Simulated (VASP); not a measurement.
# Na2LiIrF6 (Fm-3m) in VASP: single point with LDA

Aim: the single point of Na2LiIrF6 with LDA.

Everything below comes from runs of VASP 6.6.1. Logs are shortened: lines on timing, memory, paths and dates and some standing lists are left out, and cuts for length are marked.

## (1) The cell of the first run

Symmetry: Fm-3m, No. 225, cubic system. The conventional cell has a = 8.010 Å, b = 8.010 Å, c = 8.010 Å, α = 90.00°, β = 90.00°, γ = 90.00°. Na (site symmetry -43m) has 12 F at 2.83 Å and 4 Li at 3.47 Å and 4 Ir at 3.47 Å within 3.7 Å. Li (site symmetry m-3m) has 6 F at 1.98 Å within 2.6 Å. Within 2.7 Å of Ir (site symmetry m-3m) lie 6 F at 2.02 Å. Within 2.6 Å of F (site symmetry 4mm) lie 1 Li at 1.98 Å and 1 Ir at 2.02 Å.

## (2) Single point, LDA

INCAR reads:

```
SYSTEM = Na2LiIrF6
PREC = Accurate ; ENCUT = 520
EDIFF = 1E-6 ; ISMEAR = 0
SIGMA = 0.01 ; LREAL = .FALSE.
LASPH = .TRUE. ; NELM = 80
ALGO = Normal ; ISIF = 2
LWAVE = .FALSE. ; LCHARG = .FALSE.
GGA = CA ; NBANDS = 45
LUSENCCL = .FALSE.
```

KPOINTS reads:

```
regular mesh
0
G
  2 2 2
  0 0 0
```

POSCAR reads:

```
Na2LiIrF6
1.0
    0.0000000000      4.0048140000      4.0048140000
    4.0048140000      0.0000000000      4.0048140000
    4.0048140000      4.0048140000      0.0000000000
Na Li Ir F
2 1 1 6
Direct
    0.7500000000      0.7500000000      0.7500000000
    0.2500000000      0.2500000000      0.2500000000
    0.5000000000      0.5000000000      0.5000000000
    0.0000000000      0.0000000000      0.0000000000
    0.7476780000      0.2523220000      0.2523220000
    0.2523220000      0.2523220000      0.7476780000
    0.2523220000      0.7476780000      0.7476780000
    0.2523220000      0.7476780000      0.2523220000
    0.7476780000      0.2523220000      0.7476780000
    0.7476780000      0.7476780000      0.2523220000
```

Potentials or basis: VASP PAW LDA potentials, release 64 (Na_pv, Li_sv, Ir, F).

Launch:

```sh
$ cat potpaw_LDA.64/Na_pv/POTCAR potpaw_LDA.64/Li_sv/POTCAR potpaw_LDA.64/Ir/POTCAR potpaw_LDA.64/F/POTCAR > POTCAR
$ mpirun -np 1 vasp_std > vasp.out
```

OUTCAR:

```text
SYSTEM = Na2LiIrF6
   PREC = Accurate
   ENCUT = 520
   EDIFF = 1E-6
   ISMEAR = 0
   LREAL = .FALSE.
   LASPH = .TRUE.
   NELM = 80
   ISIF = 2
   GGA = CA

 ion  position               nearest neighbor table
   1  0.750  0.750  0.750-
   2  0.250  0.250  0.250-
   3  0.500  0.500  0.500-   5 1.98   6 1.98   7 1.98   8 1.98   9 1.98  10 1.98
   4  0.000  0.000  0.000-   5 2.02   6 2.02   7 2.02   8 2.02   9 2.02  10 2.02
   5  0.748  0.252  0.252-   3 1.98   4 2.02
   6  0.252  0.252  0.748-   3 1.98   4 2.02
   7  0.252  0.748  0.748-   3 1.98   4 2.02
   8  0.252  0.748  0.252-   3 1.98   4 2.02
   9  0.748  0.252  0.748-   3 1.98   4 2.02
  10  0.748  0.748  0.252-   3 1.98   4 2.02

  LATTYP: Found a face centered cubic cell.
 ALAT       =     8.0096280000

  Lattice vectors:

 A1 = (   0.0000000000,   4.0048140000,   4.0048140000)
 A2 = (   4.0048140000,   0.0000000000,   4.0048140000)
 A3 = (   4.0048140000,   4.0048140000,   0.0000000000)

Analysis of symmetry for initial positions (statically):
=====================================================================
 Subroutine PRICEL returns:
 Original cell was already a primitive cell.

 Routine SETGRP: Setting up the symmetry group for a
 face centered cubic supercell.

 Subroutine GETGRP returns: Found 48 space group operations
 (whereof 48 operations were pure point group operations)
 out of a pool of 48 trial point group operations.

The static configuration has the point symmetry O_h .

Analysis of symmetry for dynamics (positions and initial velocities):
=====================================================================
 Subroutine PRICEL returns:
 Original cell was already a primitive cell.

 Routine SETGRP: Setting up the symmetry group for a
 face centered cubic supercell.

 Subroutine GETGRP returns: Found 48 space group operations
 (whereof 48 operations were pure point group operations)
 out of a pool of 48 trial point group operations.

The dynamic configuration has the point symmetry O_h .

 Subroutine INISYM returns: Found 48 space group operations
 (whereof 48 operations are pure point group operations),
 and found     1 'primitive' translations

----------------------------------------------------------------------------------------

                                     Primitive cell

  volume of cell :     128.4627

  direct lattice vectors                    reciprocal lattice vectors
     0.000000000  4.004814000  4.004814000    -0.124849743  0.124849743  0.124849743
     4.004814000  0.000000000  4.004814000     0.124849743 -0.124849743  0.124849743
     4.004814000  4.004814000  0.000000000     0.124849743  0.124849743 -0.124849743

  length of vectors
     5.663662274  5.663662274  5.663662274     0.216246099  0.216246099  0.216246099

  position of ions in fractional coordinates (direct lattice)
     0.750000000  0.750000000  0.750000000
     0.250000000  0.250000000  0.250000000
     0.500000000  0.500000000  0.500000000
     0.000000000  0.000000000  0.000000000
     0.747678000  0.252322000  0.252322000
     0.252322000  0.252322000  0.747678000
     0.252322000  0.747678000  0.747678000
     0.252322000  0.747678000  0.252322000
     0.747678000  0.252322000  0.747678000
     0.747678000  0.747678000  0.252322000

  ion indices of the primitive-cell ions
   primitive index   ion index
                 1           1
                 2           2
                 3           3
                 4           4
                 5           5
                 6           6
                 7           7
                 8           8
                 9           9
                10          10

----------------------------------------------------------------------------------------

 KPOINTS: regular mesh

Automatic generation of k-mesh.
 Grid dimensions read from file:
 generate k-points for:    2    2    2

 Generating k-lattice:

  Cartesian coordinates                     Fractional coordinates (reciprocal lattice)
    -0.062424872  0.062424872  0.062424872     0.500000000  0.000000000  0.000000000
     0.062424872 -0.062424872  0.062424872     0.000000000  0.500000000  0.000000000
     0.062424872  0.062424872 -0.062424872     0.000000000  0.000000000  0.500000000

  Length of vectors
     0.108123049  0.108123049  0.108123049

  Shift w.r.t. Gamma in fractional coordinates (k-lattice)
     0.000000000  0.000000000  0.000000000

 Subroutine IBZKPT returns following result:
 ===========================================

 Found      3 irreducible k-points:

 Following reciprocal coordinates:
            Coordinates               Weight
  0.000000  0.000000  0.000000      1.000000
  0.500000  0.000000  0.000000      4.000000
  0.500000  0.500000  0.000000      3.000000
   k-points           NKPTS =      3   k-points in BZ     NKDIM =      3   number of bands    NBANDS=     45
   number of dos      NEDOS =    301   number of ions     NIONS =     10
   total plane-waves  NPLWV =  74088
   dimension x,y,z NGX =    42 NGY =   42 NGZ =   42
   dimension x,y,z NGXF=    84 NGYF=   84 NGZF=   84
   ions per type =               2   1   1   6
   NGX,Y,Z   is equivalent  to a cutoff of  12.33, 12.33, 12.33 a.u.
   NGXF,Y,Z  is equivalent  to a cutoff of  24.66, 24.66, 24.66 a.u.
 SYSTEM =  Na2LiIrF6
   PREC   = accura    normal or accurate (medium, high low for compatibility)
   ISTART =      0    job   : 0-new  1-cont  2-samecut
   ICHARG =      2    charge: 1-file 2-atom 10-const
   ISPIN  =      1    spin polarized calculation?
   LNONCOLLINEAR =      F non collinear calculations
   LSORBIT =      F    spin-orbit coupling
   LASPH  =      T    aspherical Exc in radial PAW
   ENCUT  =  520.0 eV  38.22 Ry    6.18 a.u.  10.53 10.53 10.53*2*pi/ulx,y,z
   NELM   =     80;   NELMIN=  2; NELMDL= -5     # of ELM steps
   EDIFF  = 0.1E-05   stopping-criterion for ELM
   LREAL  =      F    real-space projection
   EDIFFG = 0.1E-04   stopping-criterion for IOM
   NSW    =      0    number of steps for IOM
   IBRION =     -1    ionic relax: 0-MD 1-quasi-New 2-CG
   NFREE  =      0    steps in history (QN), initial steepest desc. (CG)
   ISIF   =      2    stress and relaxation
   ISYM   =      2    0-nonsym 1-usesym 2-fastsym
   POTIM  = 0.5000    time-step for ionic-motion
   TEBEG  =    0.0;   TEEND  =   0.0 temperature during run
   PSTRESS=    0.0 pullay stress
   NELECT =      68.0000    total number of electrons
   NUPDOWN=      -1.0000    fix difference up-down
   EMIN   =  10.00;   EMAX   =-10.00  energy-range for DOS
   EFERMI =   0.00;   METHOD = LEGACY
   ISMEAR =     0;   SIGMA  =   0.01  broadening in eV -4-tet -1-fermi 0-gaus
   EFERMI_NEDOS =   21; number of points for ismear=-14 and -15
   IALGO  =     38    algorithm
   IMIX   =      4    mixing-type and parameters
     AMIX     =   0.40;   BMIX     =  1.00
     AMIX_MAG =   1.60;   BMIX_MAG =  1.00
  volume/ion in A,a.u.               =      12.85        86.69
  Fermi-wavevector in a.u.,A,eV,Ry     =   1.324297  2.502559 23.861394  1.753763
  Thomas-Fermi vector in A             =   2.453842
   LORBIT       =      0    0 simple, 1 ext, 2 COOP (PROOUT), +10 PAW based schemes
   GGA     = CA    functional components
   LHFCALC =     F    Hartree Fock is set to
   AEXX    =    0.0000 exact exchange contribution
   IVDW    =     0    specifies the selected vdW correction
   LEPSILON=     F    determine dielectric tensor
   LRPA    =     F    only Hartree local field effects (RPA)
 non-spin polarized calculation
 Gauss-broadening in eV      SIGMA  =   0.01
  energy-cutoff  :      520.00
  volume of cell :      128.46
 maximum number of plane-waves:      3479
   NGX = 21   NGY = 21   NGZ = 21

 number of electron      67.9999991 magnetization

 Free energy of the ion-electron system (eV)
  ---------------------------------------------------
  ext. energy  EPLUGINS =         0.00000000
  ---------------------------------------------------
  free energy    TOTEN  =       -51.01053625 eV

  energy without entropy =      -51.01053625  energy(sigma->0) =      -51.01053625

 E-fermi :   1.3887     XC(G=0):  -9.9262

 val. band max:        1.2807074252   @ k =   0.5000   0.5000   0.0000
 cond. band min:       3.2991632475   @ k =   0.5000   0.5000   0.0000
 fundamental gap:      2.0184558222
 Fermi energy:         1.3886543789

 k-point     1 :       0.0000    0.0000    0.0000
  band No.  band energies     occupation
      1     -41.8702      2.00000
      2     -22.0508      2.00000
      3     -22.0508      2.00000
      4     -22.0508      2.00000
      5     -22.0498      2.00000
      6     -22.0429      2.00000
[... 37 lines left out ...]
     44      10.7197      0.00000
     45      10.7197      0.00000

 k-point     2 :       0.5000    0.0000    0.0000
  band No.  band energies     occupation
      1     -41.8701      2.00000
      2     -22.1361      2.00000
      3     -22.0954      2.00000
      4     -22.0586      2.00000
      5     -22.0586      2.00000
      6     -22.0548      2.00000
[... 37 lines left out ...]
     44      10.4899      0.00000
     45      12.2806      0.00000

 k-point     3 :       0.5000    0.5000    0.0000
  band No.  band energies     occupation
      1     -41.8701      2.00000
      2     -22.1879      2.00000
      3     -22.0877      2.00000
      4     -22.0877      2.00000
      5     -22.0417      2.00000
      6     -22.0417      2.00000
[... 37 lines left out ...]
     44      12.5432      0.00000
     45      13.0384      0.00000

------------------------ aborting loop because EDIFF is reached ----------------------------------------

  FORCE on cell =-STRESS in cart. coord.  units (eV):
  Direction    XX          YY          ZZ          XY          YZ          ZX
  --------------------------------------------------------------------------------------
  -------------------------------------------------------------------------------------
  Total       -5.9130070     -5.9130070     -5.9130070     -0.0000000      0.0000000     -0.0000000
  in kB      -73.7465876    -73.7465876    -73.7465876     -0.0000000      0.0000000     -0.0000000
  external PRESSURE =     -73.7465876 kB  Pullay stress =       0.0000000 kB

 VOLUME and BASIS-vectors are now :
 -----------------------------------------------------------------------------
  energy-cutoff  :      520.00
  volume of cell :      128.46
      direct lattice vectors                 reciprocal lattice vectors
     0.000000000  4.004814000  4.004814000    -0.124849743  0.124849743  0.124849743
     4.004814000  0.000000000  4.004814000     0.124849743 -0.124849743  0.124849743
     4.004814000  4.004814000  0.000000000     0.124849743  0.124849743 -0.124849743

 POSITION                                       TOTAL-FORCE (eV/Angst)
 -----------------------------------------------------------------------------------
      6.00722      6.00722      6.00722         0.000000     -0.000000     -0.000000
      2.00241      2.00241      2.00241        -0.000000     -0.000000     -0.000000
      4.00481      4.00481      4.00481         0.000000     -0.000000     -0.000000
      0.00000      0.00000      0.00000         0.000000     -0.000000     -0.000000
      2.02101      4.00481      4.00481        -0.407676     -0.000000     -0.000000
      4.00481      4.00481      2.02101         0.000000     -0.000000     -0.407676
      5.98862      4.00481      4.00481         0.407676     -0.000000     -0.000000
      4.00481      2.02101      4.00481         0.000000     -0.407676     -0.000000
      4.00481      5.98862      4.00481         0.000000      0.407676     -0.000000
      4.00481      4.00481      5.98862         0.000000     -0.000000      0.407676
 -----------------------------------------------------------------------------------
    total drift:                               -0.000000     -0.000000      0.000000

  FREE ENERGIE OF THE ION-ELECTRON SYSTEM (eV)
  ---------------------------------------------------
  free  energy   TOTEN  =       -51.0105362481 eV

  energy  without entropy=      -51.0105362481  energy(sigma->0) =      -51.01053625
```

Run time: 15 s. Hardware: 1 × NVIDIA H100 80GB with 1 thread of AMD EPYC 7R13 (Zen 3), shared host; peak memory 1.3 GiB.

What came out:

* Free energy: -51.0105 eV
* Largest force: 0.408 eV/Å
* Band gap on the k mesh: 2.02 eV

Forces in eV/Å, atoms in the order of the input:
```
Na   0.000  0.000  0.000
Na   0.000  0.000  0.000
Li   0.000  0.000  0.000
Ir   0.000  0.000  0.000
F   -0.408  0.000  0.000
F    0.000  0.000 -0.408
F    0.408  0.000  0.000
F    0.000 -0.408  0.000
F    0.000  0.408  0.000
F    0.000  0.000  0.408
```

Levels at points of the mesh, in eV from the valence-band top:
```
           k point  band 30  band 31  band 32  band 33  band 34  band 35  band 36  band 37  band 38  band 39
(0.00, 0.00, 0.00)    -3.47    -3.47    -0.33    -0.33    -0.33     2.17     2.61     2.61     6.53     8.86
(0.50, 0.00, 0.00)    -3.81    -3.76    -0.26    -0.15    -0.15     2.33     2.33     4.21     4.80     8.00
(0.50, 0.50, 0.00)    -4.03    -3.48    -0.31     0.00     0.00     2.02     2.63     5.09     5.29     6.79
```

Caveat: the k points lie up to 0.68 Å⁻¹ apart, far too coarse for converged energies, pressures or gaps; the cutoff is under 1.25 times the usual one of these potentials, so pressure, stress and relaxed cells hold a basis-set (Pulay) error; spin-orbit coupling is left out, which moves the levels of the heavy elements. A k mesh can miss the band edges.
